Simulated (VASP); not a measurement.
# RbLuO2 (R-3m) in VASP: a series of runs

RbLuO2 is run at these levels: r2SCAN; tasks: single point.

Program: VASP 6.6.1. These are calculated values, not measurements. Logs are shortened: lines on timing, memory, paths and dates and some standing lists are left out, and cuts for length are marked.

## Step 1: The cell of the first run

Symmetry: R-3m, No. 166, trigonal system. The conventional cell has a = 3.378 Å, b = 3.378 Å, c = 19.333 Å, α = 90.00°, β = 90.00°, γ = 120.00°. Within 3.8 Å of Rb (site symmetry -3m) lie 6 O at 2.86 Å and 6 Rb at 3.38 Å and 6 Lu at 3.77 Å. Lu (site symmetry -3m) has 6 O at 2.25 Å within 3.0 Å. O (site symmetry 3m) has 3 Lu at 2.25 Å and 3 Rb at 2.86 Å and 3 O at 2.98 Å within 3.0 Å.

## Step 2: Single point, r2SCAN

The input, POSCAR:

```
RbLuO2
1.0
    1.6887724512      0.9750132293      6.4441951400
   -1.6887724512      0.9750132293      6.4441951400
    0.0000000000     -1.9500264586      6.4441951400
Rb Lu O
1 1 2
Direct
    0.0000000000      0.0000000000      0.0000000000
    0.5000000000      0.5000000000      0.5000000000
    0.2250917910      0.2250917910      0.2250917910
    0.7749082090      0.7749082090      0.7749082090
```

The input, INCAR.step1:

```
PREC = Accurate
ENCUT = 520
ISMEAR = -1
SIGMA = 0.02
LREAL = False
LASPH = True
NELM = 80
NBANDS = 31
GGA = PE
ALGO = Normal
EDIFF = 1E-4
LWAVE = True
LCHARG = False
```

The input, INCAR.step2:

```
PREC = Accurate
ENCUT = 520
EDIFF = 1E-6
ISMEAR = -1
SIGMA = 0.02
LREAL = False
LASPH = True
NELM = 80
ALGO = Normal
ISIF = 2
LWAVE = False
LCHARG = False
METAGGA = R2SCAN
LMIXTAU = True
NBANDS = 31
ISTART = 1
```

The input, KPOINTS:

```
regular mesh
0
Gamma
  10 10 10
```

Potentials or basis: VASP PAW PBE potentials, release 64 (Rb_sv, Lu, O).

Command:

```
cat potpaw_PBE.64/Rb_sv/POTCAR potpaw_PBE.64/Lu/POTCAR potpaw_PBE.64/O/POTCAR > POTCAR
cp INCAR.step1 INCAR
mpirun -np 1 vasp_std > vasp.out
cp INCAR.step2 INCAR
mpirun -np 1 vasp_std > vasp.out
```

OUTCAR:

```text
PREC = Accurate
   ENCUT = 520
   EDIFF = 1E-6
   ISMEAR = -1
   LREAL = False
   LASPH = True
   NELM = 80
   ISIF = 2
   METAGGA = R2SCAN
   ISTART = 1

 ion  position               nearest neighbor table
   1  0.000  0.000  0.000-   4 2.86   3 2.86   4 2.86   4 2.86   3 2.86   3 2.86   2 3.77   2 3.77
                             2 3.77   2 3.77   2 3.77   2 3.77
   2  0.500  0.500  0.500-   3 2.25   4 2.25   3 2.25   3 2.25   4 2.25   4 2.25   1 3.77   1 3.77
                             1 3.77   1 3.77   1 3.77   1 3.77
   3  0.225  0.225  0.225-   2 2.25   2 2.25   2 2.25   1 2.86   1 2.86   1 2.86
   4  0.775  0.775  0.775-   2 2.25   2 2.25   2 2.25   1 2.86   1 2.86   1 2.86

  LATTYP: Found a trigonal (rhomboedric) cell.
 ALAT       =     6.7327746280
 COS(alpha) =     0.8741700243

  Lattice vectors:

 A1 = (   1.6887724512,   0.9750132293,   6.4441951400)
 A2 = (  -1.6887724512,   0.9750132293,   6.4441951400)
 A3 = (   0.0000000000,  -1.9500264586,   6.4441951400)

Analysis of symmetry for initial positions (statically):
=====================================================================
 Subroutine PRICEL returns:
 Original cell was already a primitive cell.

 Routine SETGRP: Setting up the symmetry group for a
 trigonal (rhombohedral) supercell.

 Subroutine GETGRP returns: Found 12 space group operations
 (whereof 12 operations were pure point group operations)
 out of a pool of 12 trial point group operations.

The static configuration has the point symmetry D_3d.

Analysis of symmetry for dynamics (positions and initial velocities):
=====================================================================
 Subroutine PRICEL returns:
 Original cell was already a primitive cell.

 Routine SETGRP: Setting up the symmetry group for a
 trigonal (rhombohedral) supercell.

 Subroutine GETGRP returns: Found 12 space group operations
 (whereof 12 operations were pure point group operations)
 out of a pool of 12 trial point group operations.

The dynamic configuration has the point symmetry D_3d.

 Subroutine INISYM returns: Found 12 space group operations
 (whereof 12 operations are pure point group operations),
 and found     1 'primitive' translations

----------------------------------------------------------------------------------------

                                     Primitive cell

  volume of cell :      63.6651

  direct lattice vectors                    reciprocal lattice vectors
     1.688772451  0.975013229  6.444195140     0.296073044  0.170937852  0.051726139
    -1.688772451  0.975013229  6.444195140    -0.296073044  0.170937852  0.051726139
     0.000000000 -1.950026459  6.444195140     0.000000000 -0.341875703  0.051726139

  length of vectors
     6.732774628  6.732774628  6.732774628     0.345766670  0.345766670  0.345766670

  position of ions in fractional coordinates (direct lattice)
     0.000000000  0.000000000  0.000000000
     0.500000000  0.500000000  0.500000000
     0.225091791  0.225091791  0.225091791
     0.774908209  0.774908209  0.774908209

  ion indices of the primitive-cell ions
   primitive index   ion index
                 1           1
                 2           2
                 3           3
                 4           4

----------------------------------------------------------------------------------------

 KPOINTS: regular mesh

Automatic generation of k-mesh.
 Grid dimensions read from file:
 generate k-points for:   10   10   10

 Generating k-lattice:

  Cartesian coordinates                     Fractional coordinates (reciprocal lattice)
     0.029607304  0.017093785  0.005172614     0.100000000  0.000000000  0.000000000
    -0.029607304  0.017093785  0.005172614     0.000000000  0.100000000  0.000000000
     0.000000000 -0.034187570  0.005172614     0.000000000  0.000000000  0.100000000

  Length of vectors
     0.034576667  0.034576667  0.034576667

  Shift w.r.t. Gamma in fractional coordinates (k-lattice)
     0.000000000  0.000000000  0.000000000

 Subroutine IBZKPT returns following result:
[... 46 lines left out ...]
  ---------------------------------------------------
  free energy    TOTEN  =       -75.74378767 eV

  energy without entropy =      -75.74378767  energy(sigma->0) =      -75.74378767

 E-fermi :   1.8002     XC(G=0): -11.3343

 val. band max:        1.2710975829   @ k =   0.0000   0.0000   0.0000
 cond. band min:       5.0497079102   @ k =   0.5000   0.5000  -0.0000
 fundamental gap:      3.7786103274
 Fermi energy:         1.8001844529

 k-point     1 :       0.0000    0.0000    0.0000
  band No.  band energies     occupation
      1     -53.4276      2.00000
      2     -25.7532      2.00000
      3     -23.8773      2.00000
      4     -23.2611      2.00000
      5     -23.2611      2.00000
      6     -16.0681      2.00000
[... 23 lines left out ...]
     30      10.2661      0.00000
     31      10.4346      0.00000

 k-point     2 :       0.1000    0.0000   -0.0000
  band No.  band energies     occupation
      1     -53.4244      2.00000
      2     -25.7213      2.00000
      3     -23.8543      2.00000
      4     -23.3479      2.00000
      5     -23.2744      2.00000
      6     -15.9605      2.00000
[... 23 lines left out ...]
     30      10.5682      0.00000
     31      11.0720      0.00000

 k-point     3 :       0.2000    0.0000   -0.0000
  band No.  band energies     occupation
      1     -53.4162      2.00000
      2     -25.6360      2.00000
      3     -23.7959      2.00000
      4     -23.5609      2.00000
      5     -23.3091      2.00000
      6     -15.7061      2.00000
[... 23 lines left out ...]
     30      10.8140      0.00000
     31      11.4619      0.00000

 k-point     4 :       0.3000   -0.0000   -0.0000
  band No.  band energies     occupation
      1     -53.4061      2.00000
      2     -25.5272      2.00000
      3     -23.8334      2.00000
      4     -23.6933      2.00000
      5     -23.3515      2.00000
      6     -15.6008      2.00000
[... 635 lines left out ...]
     30      10.4106      0.00000
     31      12.7550      0.00000

 k-point    23 :       0.3000    0.3000   -0.0000
  band No.  band energies     occupation
      1     -53.4061      2.00000
      2     -25.5271      2.00000
      3     -23.8321      2.00000
      4     -23.6948      2.00000
      5     -23.3515      2.00000
      6     -15.6224      2.00000
[... 23 lines left out ...]
     30      10.8840      0.00000
     31      12.1941      0.00000

 k-point    24 :       0.4000    0.3000   -0.0000
  band No.  band energies     occupation
      1     -53.4004      2.00000
      2     -25.4640      2.00000
      3     -23.9191      2.00000
      4     -23.6638      2.00000
      5     -23.4129      2.00000
      6     -15.5856      2.00000
[... 23 lines left out ...]
     30      11.0412      0.00000
     31      12.4067      0.00000

 [... further k-points ...]

------------------------ aborting loop because EDIFF is reached ----------------------------------------

  FORCE on cell =-STRESS in cart. coord.  units (eV):
  Direction    XX          YY          ZZ          XY          YZ          ZX
  --------------------------------------------------------------------------------------
  -------------------------------------------------------------------------------------
  Total        1.2662435      1.2662435      0.9798233      0.0000000      0.0000000     -0.0000000
  in kB       31.8659026     31.8659026     24.6579390      0.0000000      0.0000000     -0.0000000
  external PRESSURE =      29.4632481 kB  Pullay stress =       0.0000000 kB

 VOLUME and BASIS-vectors are now :
 -----------------------------------------------------------------------------
  energy-cutoff  :      520.00
  volume of cell :       63.67
      direct lattice vectors                 reciprocal lattice vectors
     1.688772451  0.975013229  6.444195140     0.296073044  0.170937852  0.051726139
    -1.688772451  0.975013229  6.444195140    -0.296073044  0.170937852  0.051726139
     0.000000000 -1.950026459  6.444195140     0.000000000 -0.341875703  0.051726139

 POSITION                                       TOTAL-FORCE (eV/Angst)
 -----------------------------------------------------------------------------------
      0.00000      0.00000      0.00000        -0.000000     -0.000000      0.000000
      0.00000      0.00000      9.66629         0.000000     -0.000000      0.000000
      0.00000      0.00000      4.35161        -0.000000      0.000000      0.086489
      0.00000      0.00000     14.98098        -0.000000     -0.000000     -0.086489
 -----------------------------------------------------------------------------------
    total drift:                                0.000000      0.000000      0.000000

  FREE ENERGIE OF THE ION-ELECTRON SYSTEM (eV)
  ---------------------------------------------------
  free  energy   TOTEN  =       -75.7437876675 eV

  energy  without entropy=      -75.7437876675  energy(sigma->0) =      -75.74378767
```

Wall time 22 min (1 thread of Intel Xeon 6975P-C (Granite Rapids), shared host); peak memory 0.56 GiB.

Results:

| Quantity | Value |
| --- | --- |
| Free energy | -75.7438 eV |
| Pressure | 2.9 GPa |
| Largest force | 0.086 eV/Å |
| Band gap on the k mesh | 3.78 eV (least direct gap 4.11 eV) |

Forces in eV/Å, atoms in the order of the input:
```
Rb   0.000  0.000  0.000
Lu   0.000  0.000  0.000
O    0.000  0.000  0.086
O    0.000  0.000 -0.086
```

Caveat: the PAW data sets were made with another functional, which shifts forces and pressure a little; spin-orbit coupling is left out, which moves the levels of the heavy elements. r2SCAN opens gaps a little over a GGA but as a rule still falls short of measured ones.

## Step 3: Single point, r2SCAN

This run uses another cell than the first one, of 16.24 Å³/atom.

The input, POSCAR:

```
RbLuO2
1.0
    1.7001834200      0.9816013600      6.4877383200
   -1.7001834200      0.9816013600      6.4877383200
    0.0000000000     -1.9632027100      6.4877383200
Rb Lu O
1 1 2
Direct
    0.0000000000      0.0000000000      0.0000000000
    0.5000000000      0.5000000000      0.5000000000
    0.2246154200      0.2246154200      0.2246154200
    0.7753845800      0.7753845800      0.7753845800
```

The input, INCAR.step1:

```
SYSTEM = RbLuO2
PREC     = Accurate       ! precision mode
ENCUT    = 520            ! plane-wave cutoff, eV
ISMEAR   = -1             ! smearing method
SIGMA    = 0.02           ! smearing width, eV
LREAL    = .FALSE.        ! projectors in reciprocal space
LASPH    = .TRUE.         ! aspherical terms in the spheres
NELM     = 100            ! most SCF steps
NBANDS   = 31             ! bands
GGA      = PE             ! functional
ALGO     = Normal         ! electronic algorithm
EDIFF    = 1E-4           ! SCF threshold, eV
LWAVE    = .TRUE.         ! write WAVECAR
LCHARG   = .FALSE.        ! write CHGCAR
```

The input, INCAR.step2:

```
SYSTEM = RbLuO2
PREC     = Accurate       ! precision mode
ENCUT    = 520            ! plane-wave cutoff, eV
EDIFF    = 1E-6           ! SCF threshold, eV
ISMEAR   = -1             ! smearing method
SIGMA    = 0.02           ! smearing width, eV
LREAL    = .FALSE.        ! projectors in reciprocal space
LASPH    = .TRUE.         ! aspherical terms in the spheres
NELM     = 100            ! most SCF steps
ALGO     = Normal         ! electronic algorithm
ISIF     = 2              ! what is computed and relaxed
LWAVE    = .FALSE.        ! write WAVECAR
LCHARG   = .FALSE.        ! write CHGCAR
METAGGA  = R2SCAN         ! meta-GGA
LMIXTAU  = .TRUE.       
NBANDS   = 31             ! bands
ISTART   = 1
```

The input, KPOINTS:

```
Automatic mesh
0
G
  10 10 10
  0 0 0
```

Potentials or basis: VASP PAW PBE potentials, release 64 (Rb_sv, Lu, O).

Command:

```
cat potpaw_PBE.64/Rb_sv/POTCAR potpaw_PBE.64/Lu/POTCAR potpaw_PBE.64/O/POTCAR > POTCAR
cp INCAR.step1 INCAR
mpirun -np 1 vasp_std > vasp.out
cp INCAR.step2 INCAR
mpirun -np 1 vasp_std > vasp.out
```

Wall time 23 min (1 thread of Intel Xeon 6975P-C (Granite Rapids), shared host); peak memory 0.57 GiB.

The run converged. Its results:

```yaml
Free_energy: -75.7597 eV
Pressure: 0.9 GPa
Largest_force: 0.082 eV/Å
Band_gap_on_the_k_mesh: 3.80 eV (least direct gap 4.10 eV)
```

Forces in eV/Å, atoms in the order of the input:
```
Rb   0.000  0.000  0.000
Lu   0.000  0.000  0.000
O    0.000  0.000  0.082
O    0.000  0.000 -0.082
```

Stress tensor (GPa, compression positive):
```
1.01 0.00 0.00
0.00 1.01 0.00
0.00 0.00 0.67
```

Levels at points of the mesh, in eV from the valence-band top:
| k point | band 20 | band 21 | band 22 | band 23 | band 24 | band 25 | band 26 | band 27 |
| --- | --- | --- | --- | --- | --- | --- | --- | --- |
| (0.00, 0.00, 0.00) | -1.66 | -0.09 | 0.00 | 0.00 | 4.10 | 5.62 | 6.84 | 6.84 |
| (0.50, 0.00, 0.00) | -1.62 | -1.32 | -0.69 | -0.59 | 4.81 | 5.34 | 7.75 | 7.78 |
| (0.50, 0.50, 0.00) | -1.73 | -1.37 | -0.49 | -0.33 | 3.80 | 6.65 | 7.33 | 8.85 |
| (0.50, 0.50, 0.50) | -1.66 | -0.59 | -0.06 | -0.06 | 4.78 | 5.94 | 7.06 | 7.06 |

Caveat: the PAW data sets were made with another functional, which shifts forces and pressure a little; spin-orbit coupling is left out, which moves the levels of the heavy elements. A k mesh can miss the band edges.

## Step 4: Single point, r2SCAN

This run uses another cell than the first one, of 16.89 Å³/atom.

The input, POSCAR:

```
RbLuO2
1.0
    1.7225568197      0.9945186419      6.5731130803
   -1.7225568197      0.9945186419      6.5731130803
    0.0000000000     -1.9890372887      6.5731130795
Rb Lu O
1 1 2
Direct
    0.0000000000      0.0000000000      0.0000000000
    0.5000000000      0.5000000000      0.5000000000
    0.2236508308      0.2236508308      0.2236508308
    0.7763491692      0.7763491692      0.7763491692
```

The input, INCAR.step1:

```
SYSTEM = RbLuO2
PREC = Accurate ; ENCUT = 520
ISMEAR = -1 ; SIGMA = 0.02
LREAL = .False. ; LASPH = .True.
NELM = 80 ; NBANDS = 31
GGA = PE ; ALGO = Normal
EDIFF = 1E-4 ; LWAVE = .True.
LCHARG = .False.
```

The input, INCAR.step2:

```
SYSTEM = RbLuO2
PREC = Accurate ; ENCUT = 520
EDIFF = 1E-7 ; ISMEAR = -1
SIGMA = 0.02 ; LREAL = .False.
LASPH = .True. ; NELM = 80
ALGO = Normal ; ISIF = 2
LWAVE = .False. ; LCHARG = .True.
METAGGA = R2SCAN ; LMIXTAU = .True.
LELF = .True. ; LVHAR = .True.
NBANDS = 31 ; ISTART = 1
```

The input, KPOINTS:

```
Automatic mesh
0
Gamma
  10 10 10
  0 0 0
```

Command:

```
cat potpaw_PBE.64/Rb_sv/POTCAR potpaw_PBE.64/Lu/POTCAR potpaw_PBE.64/O/POTCAR > POTCAR
cp INCAR.step1 INCAR
mpirun -np 1 vasp_std > vasp.out
cp INCAR.step2 INCAR
mpirun -np 1 vasp_std > vasp.out
```

Wall time 47 min (1 thread of Intel Xeon 6975P-C (Granite Rapids), shared host); peak memory 0.6 GiB.

Results (log left out):

```
Free energy            : -75.7457 eV
Pressure               : -2.7 GPa
Largest force          : 0.079 eV/Å
Band gap on the k mesh : 3.81 eV (least direct gap 3.83 eV)
```

Forces in eV/Å, atoms in the order of the input:
```
Rb   0.000  0.000  0.000
Lu   0.000  0.000  0.000
O    0.000  0.000  0.079
O    0.000  0.000 -0.079
```

Stress tensor (GPa, compression positive):
```
-2.77  0.00  0.00
 0.00 -2.77  0.00
 0.00  0.00 -2.45
```

Levels at points of the mesh, in eV from the valence-band top:
```csv
k point,band 21,band 22,band 23,band 24,band 25,band 26
"(0.00, 0.00, 0.00)",-0.11,0.00,0.00,3.83,5.52,6.79
"(0.50, 0.00, 0.00)",-1.21,-0.66,-0.60,4.74,5.37,7.54
"(0.50, 0.50, 0.00)",-1.37,-0.51,-0.32,3.81,6.54,7.12
"(0.50, 0.50, 0.50)",-0.62,-0.05,-0.05,4.55,5.71,7.00
```

Caveat: the PAW data sets were made with another functional, which shifts forces and pressure a little; spin-orbit coupling is left out, which moves the levels of the heavy elements.

## Step 5: Single point, r2SCAN

This run uses another cell than the first one, of 17.22 Å³/atom.

The input, POSCAR:

```
RbLuO2
1.0
    1.7335288192      1.0008533304      6.6149811800
   -1.7335288192      1.0008533304      6.6149811800
    0.0000000000     -2.0017066609      6.6149811800
Rb Lu O
1 1 2
Direct
    0.0000000000      0.0000000000      0.0000000000
    0.5000000000      0.5000000000      0.5000000000
    0.2231951865      0.2231951865      0.2231951865
    0.7768048135      0.7768048135      0.7768048135
```

The input, INCAR.step1:

```
  PREC = Accurate
  ENCUT = 520
  ISMEAR = -1
  SIGMA = 0.02
  LREAL = False
  LASPH = True
  NELM = 100
  NBANDS = 31
  GGA = PE
  ALGO = Normal
  EDIFF = 1E-4
  LWAVE = True
  LCHARG = False
```

The input, INCAR.step2:

```
  PREC = Accurate
  ENCUT = 520
  EDIFF = 1E-6
  ISMEAR = -1
  SIGMA = 0.02
  LREAL = False
  LASPH = True
  NELM = 100
  ALGO = Normal
  ISIF = 2
  LWAVE = False
  LCHARG = False
  METAGGA = R2SCAN
  LMIXTAU = True
  NBANDS = 31
  ISTART = 1
```

The input, KPOINTS:

```
Automatic mesh
0
Gamma
  10 10 10
```

Command:

```
cat potpaw_PBE.64/Rb_sv/POTCAR potpaw_PBE.64/Lu/POTCAR potpaw_PBE.64/O/POTCAR > POTCAR
cp INCAR.step1 INCAR
mpirun -np 1 vasp_std > vasp.out
cp INCAR.step2 INCAR
mpirun -np 1 vasp_std > vasp.out
```

Run time: 36 min. Hardware: 1 thread of Intel Xeon 6975P-C (Granite Rapids), shared host; peak memory 0.62 GiB.

Results (log left out):

* Free energy: -75.7187 eV
* Pressure: -4.1 GPa
* Largest force: 0.072 eV/Å
* Band gap on the k mesh: 3.71 eV

Forces on the atoms (eV/Å):
```
Rb   0.000  0.000  0.000
Lu   0.000  0.000  0.000
O    0.000  0.000  0.072
O    0.000  0.000 -0.072
```

Stress tensor (GPa, compression positive):
```
-4.36  0.00  0.00
 0.00 -4.36  0.00
 0.00  0.00 -3.66
```

Levels at points of the mesh, in eV from the valence-band top:
```tsv
k point	band 20	band 21	band 22	band 23	band 24	band 25	band 26	band 27
(0.00, 0.00, 0.00)	-1.79	-0.12	0.00	0.00	3.71	5.47	6.77	6.77
(0.50, 0.00, 0.00)	-1.64	-1.16	-0.65	-0.60	4.70	5.38	7.42	7.44
(0.50, 0.50, 0.00)	-1.58	-1.37	-0.51	-0.32	3.82	6.49	7.02	8.56
(0.50, 0.50, 0.50)	-1.79	-0.63	-0.05	-0.05	4.44	5.59	6.97	6.97
```

Caveat: the cell stands under tension; the PAW data sets were made with another functional, which shifts forces and pressure a little; spin-orbit coupling is left out, which moves the levels of the heavy elements. A k mesh can miss the band edges.

## Step 6: Summary

| cell | gap on the mesh (eV) | pressure (GPa) | largest force (eV/Å) |
| --- | --- | --- | --- |
| a = 6.733 Å, angles 29.1°, 4 atoms, atomic positions A | 3.78 | 2.9 | 0.09 |
| a = 6.778 Å, angles 29.1°, 4 atoms, atomic positions B | 3.80 | 0.9 | 0.08 |
| a = 6.867 Å, angles 29.1°, 4 atoms, atomic positions C | 3.81 | -2.7 | 0.08 |
| a = 6.911 Å, angles 29.1°, 4 atoms, atomic positions D | 3.71 | -4.1 | 0.07 |

Alike in all rows: task single point; level r2SCAN; potentials or basis VASP PAW PBE potentials, release 64 (Rb_sv, Lu, O); no spin polarisation; k mesh 10 × 10 × 10; cutoff (eV) 520; smearing fermi-dirac 0.02 eV.

Caveats: the PAW data sets were made with another functional, which shifts forces and pressure a little; spin-orbit coupling is left out, which moves the levels of the heavy elements; the cell stands under tension (at least some runs).

Absolute energies hang on the potentials; compare differences alone.
